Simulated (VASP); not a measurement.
Li: single point with LDA

Crystal: Li.

```xyz
1
Lattice="-1.7663 1.7663 1.7663 1.7663 -1.7663 1.7663 1.7663 1.7663 -1.7663" Properties=species:S:1:pos:R:3 pbc="T T T"
Li    0.0000    0.0000    0.0000
```

- Program: VASP 6.6.1
- Task: single point
- Functional: LDA
- Potentials or basis: VASP PAW LDA potentials, release 64 (Li_sv)
- Cutoff: 520 eV
- k mesh: 11 × 11 × 11
- Occupations: fermi-dirac, width 0.05 eV
- Spin: no spin polarisation
- Dipole correction: no
- Further INCAR settings: ALGO = Fast; EDIFF = 1e-06; NBANDS = 8

The band gap on the k mesh is none (metal or under the smearing width).

Levels at points of the mesh, in eV from the Fermi level:
| k point | band 1 | band 2 | band 3 | band 4 | band 5 | band 6 |
| --- | --- | --- | --- | --- | --- | --- |
| (0.00, 0.00, 0.00) | -45.81 | -3.41 | 13.48 | 13.48 | 13.48 | 18.32 |

Run time: 2.9 s on 1 thread of Intel(R) Xeon(R) 6975P-C (Granite Rapids), on a shared host, peak memory 0.12 GiB.
